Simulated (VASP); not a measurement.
# Gap, carriers and strain in TlBr (Fm-3m), part 2 of 8

Aim: the gap of TlBr, the masses at its band edges and their response to strain. The start is a computed cell from the Materials Project.

VASP 6.6.1, plane waves and PAW; the level of theory is named at each step.

So far, least gap on mesh and path (eV): step 3 (bands on a dense mesh) 1.93.

## Step 4: Effective masses

Level of this step: LDA; plane waves and PAW (Tl_d, Br) (VASP).

Masses follow from the curvature at each edge; two step lengths test the parabola and the numerical noise.

Input file INCAR:

```
SYSTEM = TlBr
PREC = Accurate
ENCUT = 400
EDIFF = 1E-08
NELM = 100
ISMEAR = 0
SIGMA = 0.02
LREAL = .FALSE.
ALGO = Normal
GGA = CA
NBANDS = 16
LORBIT = 11
LWAVE = .FALSE.
LCHARG = .FALSE.
KPAR = 4
```

Input file POSCAR:

```
TlBr
1.0
    0.0000000000      3.3420420000      3.3420420000
    3.3420420000      0.0000000000      3.3420420000
    3.3420420000      3.3420420000      0.0000000000
Tl Br
1 1
Direct
    0.0000000000      0.0000000000      0.0000000000
    0.5000000000      0.5000000000      0.5000000000
```

Input file KPOINTS:

```
Automatic mesh
0
Gamma
8 8 8
0 0 0
```

Input file KPOINTS_OPT:

```
points round the band edges
26
Reciprocal
  0.5000000000   0.0000000000   0.0000000000 1
  0.5000000000   0.0000000000   0.0000000000 1
  0.5000000000  -0.0042552200  -0.0042552200 1
  0.5000000000   0.0042552200   0.0042552200 1
  0.4957447800   0.0000000000  -0.0042552200 1
  0.5042552200   0.0000000000   0.0042552200 1
  0.4957447800  -0.0042552200   0.0000000000 1
  0.5042552200   0.0042552200   0.0000000000 1
  0.5000000000  -0.0159570751  -0.0159570751 1
  0.5000000000   0.0159570751   0.0159570751 1
  0.4840429249   0.0000000000  -0.0159570751 1
  0.5159570751   0.0000000000   0.0159570751 1
  0.4840429249  -0.0159570751   0.0000000000 1
  0.5159570751   0.0159570751   0.0000000000 1
  0.5000000000  -0.0042552200  -0.0042552200 1
  0.5000000000   0.0042552200   0.0042552200 1
  0.4957447800   0.0000000000  -0.0042552200 1
  0.5042552200   0.0000000000   0.0042552200 1
  0.4957447800  -0.0042552200   0.0000000000 1
  0.5042552200   0.0042552200   0.0000000000 1
  0.5000000000  -0.0159570751  -0.0159570751 1
  0.5000000000   0.0159570751   0.0159570751 1
  0.4840429249   0.0000000000  -0.0159570751 1
  0.5159570751   0.0000000000   0.0159570751 1
  0.4840429249  -0.0159570751   0.0000000000 1
  0.5159570751   0.0159570751   0.0000000000 1
```

PAW data sets: Tl_d and Br (LDA family, release 64).

Launch:

```console
> mpirun -np 4 vasp_std
```

The program printed:

```text
[... set-up lines as in an earlier step ...]
 entering main loop
       N       E                     dE             d eps       ncg     rms          rms(c)
[... 11 cycles as in an earlier step ...]
DAV:  12    -0.645167723903E+01   -0.31051E-07   -0.10535E-06  1144   0.760E-03    0.355E-03
DAV:  13    -0.645167726726E+01   -0.28229E-07   -0.16942E-07  1168   0.233E-03    0.584E-04
DAV:  14    -0.645167727047E+01   -0.32082E-08   -0.66005E-09   944   0.441E-04
   1 F= -.64516773E+01 E0= -.64516773E+01  d E =-.543822E-12
 Start KPOINTS_OPT (optional k-point list driver)
k-point batch [1-26\26]
       N       E                     dE             ncg
DAV:   1    -0.710616855952E+03   -0.12946E+05      896
DAV:   2    -0.284999446406E+04   -0.21394E+04     1016
DAV:   3    -0.293327044209E+04   -0.83276E+02      944
DAV:   4    -0.293376128534E+04   -0.49084E+00     1208
DAV:   5    -0.293376594594E+04   -0.46606E-02      992
DAV:   6    -0.293376605571E+04   -0.10977E-03     1184
DAV:   7    -0.293376605900E+04   -0.32832E-05     1104
DAV:   8    -0.293376605910E+04   -0.10795E-06     1224
DAV:   9    -0.293376605911E+04   -0.32937E-08      880
```

Elapsed: 13 s, on 4 MPI ranks of AMD EPYC 7R43, shared host; peak memory 0.57 GiB; 50 s of CPU time.

OUTCAR, selected parts (step 4):

```text
The static configuration has the point symmetry O_h .

 Found     29 irreducible k-points:

   NELECT =      20.0000    total number of electrons

 E-fermi :   1.2089

 k-point     1 :       0.0000    0.0000    0.0000
  band No.  band energies     occupation
    ...
      6      -8.8519      2.00000
      7      -3.1760      2.00000
      8      -0.4774      2.00000
      9      -0.4774      2.00000
     10      -0.4774      2.00000
     11       7.1464      0.00000
     12       7.1464      0.00000
     13       7.1464      0.00000
     14       9.0863      0.00000
     15       9.0863      0.00000
    ...

 k-point     2 :       0.1250    0.0000    0.0000
  band No.  band energies     occupation
    ...
      6      -8.8502      2.00000
      7      -3.3496      2.00000
      8      -0.4564      2.00000
      9      -0.4564      2.00000
     10      -0.2451      2.00000
     11       6.0769      0.00000
     12       6.6861      0.00000
     13       6.6861      0.00000
     14       8.8579      0.00000
     15       9.3727      0.00000
    ...

  Total       -1.1047585     -1.1047585     -1.1047585      0.0000000      0.0000000     -0.0000000
  in kB      -23.7089443    -23.7089443    -23.7089443      0.0000000      0.0000000     -0.0000000
  external PRESSURE =     -23.7089443 kB  Pullay stress =       0.0000000 kB

 POSITION                                       TOTAL-FORCE (eV/Angst)
 -----------------------------------------------------------------------------------
      0.00000      0.00000      0.00000         0.000000      0.000000     -0.000000
      3.34204      3.34204      3.34204         0.000000      0.000000      0.000000
 -----------------------------------------------------------------------------------
    total drift:                                0.000000     -0.000000     -0.000000

  FREE ENERGIE OF THE ION-ELECTRON SYSTEM (eV)
  ---------------------------------------------------
  free  energy   TOTEN  =        -6.4516772705 eV

  energy  without entropy=       -6.4516772705  energy(sigma->0) =       -6.45167727

[... 9 parts as in an earlier step ...]

[... 5 further parts left out ...]
```

Numbers from this step:

```yaml
scf_cycles: 14
bands: 16
irreducible_k_points: 29
fermi_energy: 1.209 eV
pressure: -2.371 GPa
```

Central differences; holes have negative curvature. Effective masses along the Cartesian axes:

| edge | band from the gap | direction | step (Å⁻¹) | mass (electron masses) |
| --- | --- | --- | --- | --- |
| VBM | -1 | x | 0.008 | -0.3976 |
| VBM | -1 | y | 0.008 | -0.3976 |
| VBM | -1 | z | 0.008 | -0.3976 |
| VBM | -1 | x | 0.03 | -0.3984 |
| VBM | -1 | y | 0.03 | -0.3984 |
| VBM | -1 | z | 0.03 | -0.3984 |
| CBM | 1 | x | 0.008 | 0.3023 |
| CBM | 1 | y | 0.008 | 0.3023 |
| CBM | 1 | z | 0.008 | 0.3023 |
| CBM | 1 | x | 0.03 | 0.3053 |
| CBM | 1 | y | 0.03 | 0.3053 |
| CBM | 1 | z | 0.03 | 0.3053 |

The run ends at a pressure of -2.37 GPa.

## Step 5: Bands with spin-orbit coupling

This step: LDA, spin-orbit coupling; plane waves and PAW (Tl_d, Br) (VASP 6.6.1).

Spin-orbit coupling can split and shift the band edges, more so for heavy elements, so the bands are solved again with spinors.

Input file INCAR:

```
SYSTEM = TlBr
PREC = Accurate
ENCUT = 400
EDIFF = 1E-06
NELM = 100
ISMEAR = 0
SIGMA = 0.02
LREAL = .FALSE.
ALGO = Normal
GGA = CA
LNONCOLLINEAR = .TRUE.
MAGMOM = 0 0 0 0 0 0
NBANDS = 32
GGA_COMPAT = .FALSE.
LASPH = .TRUE.
LSORBIT = .TRUE.
LORBIT = 11
LWAVE = .FALSE.
LCHARG = .FALSE.
KPAR = 4
ISIF = 2
```

POSCAR is that of step 4.

KPOINTS is that of step 4.

Input file KPOINTS_OPT:

```
Line mode
16
Line-mode
Reciprocal
  0.00000000   0.00000000   0.00000000 GAMMA
  0.50000000   0.00000000   0.50000000 X

  0.50000000   0.00000000   0.50000000 X
  0.50000000   0.25000000   0.75000000 W

  0.50000000   0.25000000   0.75000000 W
  0.37500000   0.37500000   0.75000000 K

  0.37500000   0.37500000   0.75000000 K
  0.00000000   0.00000000   0.00000000 GAMMA

  0.00000000   0.00000000   0.00000000 GAMMA
  0.50000000   0.50000000   0.50000000 L

  0.50000000   0.50000000   0.50000000 L
  0.62500000   0.25000000   0.62500000 U

  0.62500000   0.25000000   0.62500000 U
  0.50000000   0.25000000   0.75000000 W

  0.50000000   0.25000000   0.75000000 W
  0.50000000   0.50000000   0.50000000 L

  0.50000000   0.50000000   0.50000000 L
  0.37500000   0.37500000   0.75000000 K

  0.62500000   0.25000000   0.62500000 U
  0.50000000   0.00000000   0.50000000 X
```

Launch:

```console
> mpirun -np 4 vasp_ncl
```

The program printed:

```text
[... set-up lines as in an earlier step ...]
 entering main loop
       N       E                     dE             d eps       ncg     rms          rms(c)
DAV:   1     0.928879449063E+02    0.92888E+02   -0.81273E+03  1936   0.869E+02
DAV:   2    -0.163439641621E+01   -0.94522E+02   -0.91253E+02  2232   0.211E+02
DAV:   3    -0.683493426265E+01   -0.52005E+01   -0.51715E+01  2240   0.420E+01
DAV:   4    -0.688256402257E+01   -0.47630E-01   -0.47623E-01  2168   0.467E+00
DAV:   5    -0.688314653320E+01   -0.58251E-03   -0.58250E-03  2248   0.527E-01    0.317E+00
DAV:   6    -0.669312172096E+01    0.19002E+00   -0.32069E-01  2024   0.287E+00    0.197E+00
DAV:   7    -0.667861090650E+01    0.14511E-01   -0.91024E-02  2152   0.130E+00    0.105E+00
DAV:   8    -0.667771856177E+01    0.89234E-03   -0.63456E-03  2184   0.439E-01    0.571E-01
DAV:   9    -0.667764604492E+01    0.72517E-04   -0.15107E-03  2120   0.273E-01    0.841E-02
DAV:  10    -0.667759268118E+01    0.53364E-04   -0.36149E-04  2088   0.109E-01    0.358E-02
DAV:  11    -0.667762199597E+01   -0.29315E-04   -0.53837E-05  2112   0.372E-02    0.725E-03
DAV:  12    -0.667762243568E+01   -0.43970E-06   -0.61840E-06  2160   0.120E-02
   1 F= -.66776224E+01 E0= -.66776224E+01  d E =-.119303E-21  mag=    -0.0000     0.0000     0.0000
 Start KPOINTS_OPT (optional k-point list driver)
k-point batch [1-29\160]
       N       E                     dE             ncg
DAV:   1    -0.751108109761E+03   -0.11182E+05     1912
DAV:   2    -0.349705974390E+04   -0.27460E+04     2272
DAV:   3    -0.363746241935E+04   -0.14040E+03     2288
DAV:   4    -0.363868961655E+04   -0.12272E+01     2200
DAV:   5    -0.363870627678E+04   -0.16660E-01     2336
DAV:   6    -0.363870670839E+04   -0.43161E-03     2240
DAV:   7    -0.363870672385E+04   -0.15467E-04     2296
DAV:   8    -0.363870672444E+04   -0.59064E-06     1696
[...]
k-point batch [146-160\160]
       N       E                     dE             ncg
DAV:   1     0.623580176756E+04   -0.82262E+04      992
DAV:   2     0.486410961363E+04   -0.13717E+04     1200
DAV:   3     0.479587946746E+04   -0.68230E+02     1192
DAV:   4     0.479535213150E+04   -0.52734E+00     1160
DAV:   5     0.479534452871E+04   -0.76028E-02     1192
DAV:   6     0.479534430542E+04   -0.22330E-03     1176
DAV:   7     0.479534429699E+04   -0.84228E-05     1184
DAV:   8     0.479534429667E+04   -0.32720E-06      880
```

Run time: 2.1 min. Hardware: 4 MPI ranks; peak memory 1.2 GiB.

Parts of OUTCAR (step 5):

```text
   k-points           NKPTS =     29   k-points in BZ     NKDIM =     29   number of bands    NBANDS=     32

   NELECT =      20.0000    total number of electrons

 E-fermi :   1.2568

 k-point     1 :       0.0000    0.0000    0.0000
  band No.  band energies     occupation
    ...
     16      -0.8640      1.00000
     17      -0.3302      1.00000
     18      -0.3302      1.00000
     19      -0.3302      1.00000
     20      -0.3302      1.00000
     21       5.8437      0.00000
     22       5.8437      0.00000
     23       7.7107      0.00000
     24       7.7107      0.00000
     25       7.7107      0.00000
    ...

  Total       -1.1638059     -1.1638059     -1.1638059     -0.0000000     -0.0000000      0.0000000
  in kB      -24.9761454    -24.9761454    -24.9761454     -0.0000000     -0.0000000      0.0000000
  external PRESSURE =     -24.9761454 kB  Pullay stress =       0.0000000 kB

 POSITION                                       TOTAL-FORCE (eV/Angst)
 -----------------------------------------------------------------------------------
      0.00000      0.00000      0.00000         0.000000     -0.000000      0.000000
      3.34204      3.34204      3.34204        -0.000000      0.000000     -0.000000
 -----------------------------------------------------------------------------------
    total drift:                               -0.000000     -0.000000     -0.000000

  FREE ENERGIE OF THE ION-ELECTRON SYSTEM (eV)
  ---------------------------------------------------
  free  energy   TOTEN  =        -6.6776224357 eV

  energy  without entropy=       -6.6776224357  energy(sigma->0) =       -6.67762244

 Spin-Orbit-Coupling matrix elements
 Ion:    1  E_soc:     -0.3944367
 Ion:    2  E_soc:     -0.0652100

 magnetization (x)
# of ion       s       p       d       tot
------------------------------------------
    1       -0.000   0.000  -0.000  -0.000
    2        0.000   0.000   0.000   0.000
--------------------------------------------------
tot         -0.000   0.000   0.000  -0.000

 magnetization (y)
# of ion       s       p       d       tot
------------------------------------------
    1        0.000  -0.000   0.000   0.000
    2        0.000   0.000   0.000   0.000
--------------------------------------------------
tot          0.000   0.000   0.000   0.000

 magnetization (z)
# of ion       s       p       d       tot
------------------------------------------
    1       -0.000   0.000   0.000  -0.000
    2        0.000   0.000   0.000   0.000
--------------------------------------------------
tot         -0.000   0.000   0.000  -0.000

[... 7 parts as in an earlier step ...]

[... 9 further parts left out ...]
```

VASP adds spin-orbit coupling inside the spheres on scalar-relativistic partial waves, which describe the 6p1/2 states imperfectly, so such gaps can be off by a tenth of an eV or more.

Numbers from this step:

| Item | Value |
| --- | --- |
| SCF cycles | 12 |
| bands | 32 |
| free energy (TOTEN) | -6.678 eV |
| Fermi energy | 1.257 eV |
| pressure | -2.498 GPa |
| least gap on mesh and path | 1.746 eV |
| least direct gap on mesh and path | 1.746 eV |

The spin moment in the PAW sphere vanishes on all atoms.

On-site spin-orbit energy by atom:

| atom | on-site spin-orbit energy (eV) |
| --- | --- |
| Tl1 | -0.394 |
| Br2 | -0.065 |

The electronic bands at the labelled points (eV, zero at the valence-band top; v1 is the highest filled band, c1 the lowest empty one):

| point | v4 | v3 | v2 | v1 | c1 | c2 | c3 | c4 |
| --- | --- | --- | --- | --- | --- | --- | --- | --- |
| Γ | -1.46 | -1.46 | -1.46 | -1.46 | 4.72 | 4.72 | 6.58 | 6.58 |
| 0.47 of the way | -1.70 | -1.70 | -0.95 | -0.95 | 3.23 | 3.23 | 5.15 | 5.15 |
| X | -2.36 | -2.36 | -2.01 | -2.01 | 4.65 | 4.65 | 5.48 | 5.48 |
| 0.53 of the way | -2.36 | -2.36 | -1.43 | -1.43 | 4.11 | 4.11 | 5.05 | 5.05 |
| W | -2.58 | -2.58 | -0.84 | -0.84 | 3.43 | 3.43 | 4.82 | 4.82 |
| 0.47 of the way | -2.34 | -2.34 | -1.02 | -1.02 | 3.54 | 3.54 | 4.78 | 4.78 |
| K | -1.96 | -1.96 | -1.35 | -1.35 | 3.67 | 3.67 | 4.76 | 4.76 |
| 0.47 of the way | -1.42 | -1.42 | -0.49 | -0.49 | 2.65 | 2.65 | 4.21 | 4.21 |
| Γ | -1.46 | -1.46 | -1.46 | -1.46 | 4.72 | 4.72 | 6.58 | 6.58 |
| 0.47 of the way | -1.40 | -1.40 | -0.89 | -0.89 | 3.31 | 3.31 | 4.62 | 4.62 |
| L | -1.32 | -1.32 | 0.00 | 0.00 | 1.75 | 1.75 | 3.59 | 3.59 |
| 0.47 of the way | -1.60 | -1.60 | -0.55 | -0.55 | 2.46 | 2.46 | 4.03 | 4.03 |
| U | -1.96 | -1.96 | -1.35 | -1.35 | 3.67 | 3.67 | 4.76 | 4.76 |
| 0.47 of the way | -2.28 | -2.28 | -1.07 | -1.07 | 3.56 | 3.56 | 4.78 | 4.78 |
| W | -2.58 | -2.58 | -0.84 | -0.84 | 3.43 | 3.43 | 4.82 | 4.82 |
| 0.47 of the way | -1.90 | -1.90 | -0.67 | -0.67 | 2.76 | 2.76 | 4.28 | 4.28 |
| L | -1.32 | -1.32 | 0.00 | 0.00 | 1.75 | 1.75 | 3.59 | 3.59 |
| 0.47 of the way | -1.60 | -1.60 | -0.55 | -0.55 | 2.46 | 2.46 | 4.03 | 4.03 |
| K | -1.96 | -1.96 | -1.35 | -1.35 | 3.67 | 3.67 | 4.76 | 4.76 |
| jump to U | -1.96 | -1.96 | -1.35 | -1.35 | 3.67 | 3.67 | 4.76 | 4.76 |
| 0.53 of the way | -2.23 | -2.23 | -1.85 | -1.85 | 4.43 | 4.43 | 5.13 | 5.13 |
| X | -2.36 | -2.36 | -2.01 | -2.01 | 4.65 | 4.65 | 5.48 | 5.48 |

Of the projections kept (Tl, Br), the largest for each band there; the rest of the weight can lie on other orbitals:

| point | v4 | v3 | v2 | v1 | c1 | c2 | c3 | c4 |
| --- | --- | --- | --- | --- | --- | --- | --- | --- |
| Γ | Br 0.97 | Br 0.97 | Br 0.97 | Br 0.97 | Tl 0.89 | Tl 0.89 | Tl 0.90 | Tl 0.90 |
| X | Br 0.92 | Br 0.92 | Br 0.94 | Br 0.94 | Tl 0.51 | Tl 0.51 | Tl 0.56 | Tl 0.56 |
| W | Br 0.88 | Br 0.88 | Br 0.78 | Br 0.78 | Tl 0.80 | Tl 0.80 | Br 0.52 | Br 0.52 |
| K | Br 0.91 | Br 0.91 | Br 0.71 | Br 0.71 | Tl 0.62 | Tl 0.62 | Tl 0.51 | Tl 0.51 |
| Γ | Br 0.97 | Br 0.97 | Br 0.97 | Br 0.97 | Tl 0.89 | Tl 0.89 | Tl 0.90 | Tl 0.90 |
| L | Br 0.97 | Br 0.97 | Br 0.63 | Br 0.63 | Tl 0.82 | Tl 0.82 | Tl 0.91 | Tl 0.91 |

(Continued in part 3 of 8.)

[Lines on the potential files, build, host, timing and source positions are cut from VASP's logs without a mark.]

[Logs are printed without paths, hosts, clocks, repeated set-up lines and the standing remarks that a program may print on its own settings, such as how far it seeks lower states.]

[Hosts, paths, dates, database ids (printed as entryN), source tags and the programs' standing remarks are cut or masked in the printed files.]

[In band tables of VASP the shares of atoms and orbitals are scaled to a sum of 1 inside the atoms' spheres.]

[Gaps and slopes under strain along one axis are those of the sampled path and mesh points; where strain splits equal valleys, another of them can be the edge.]
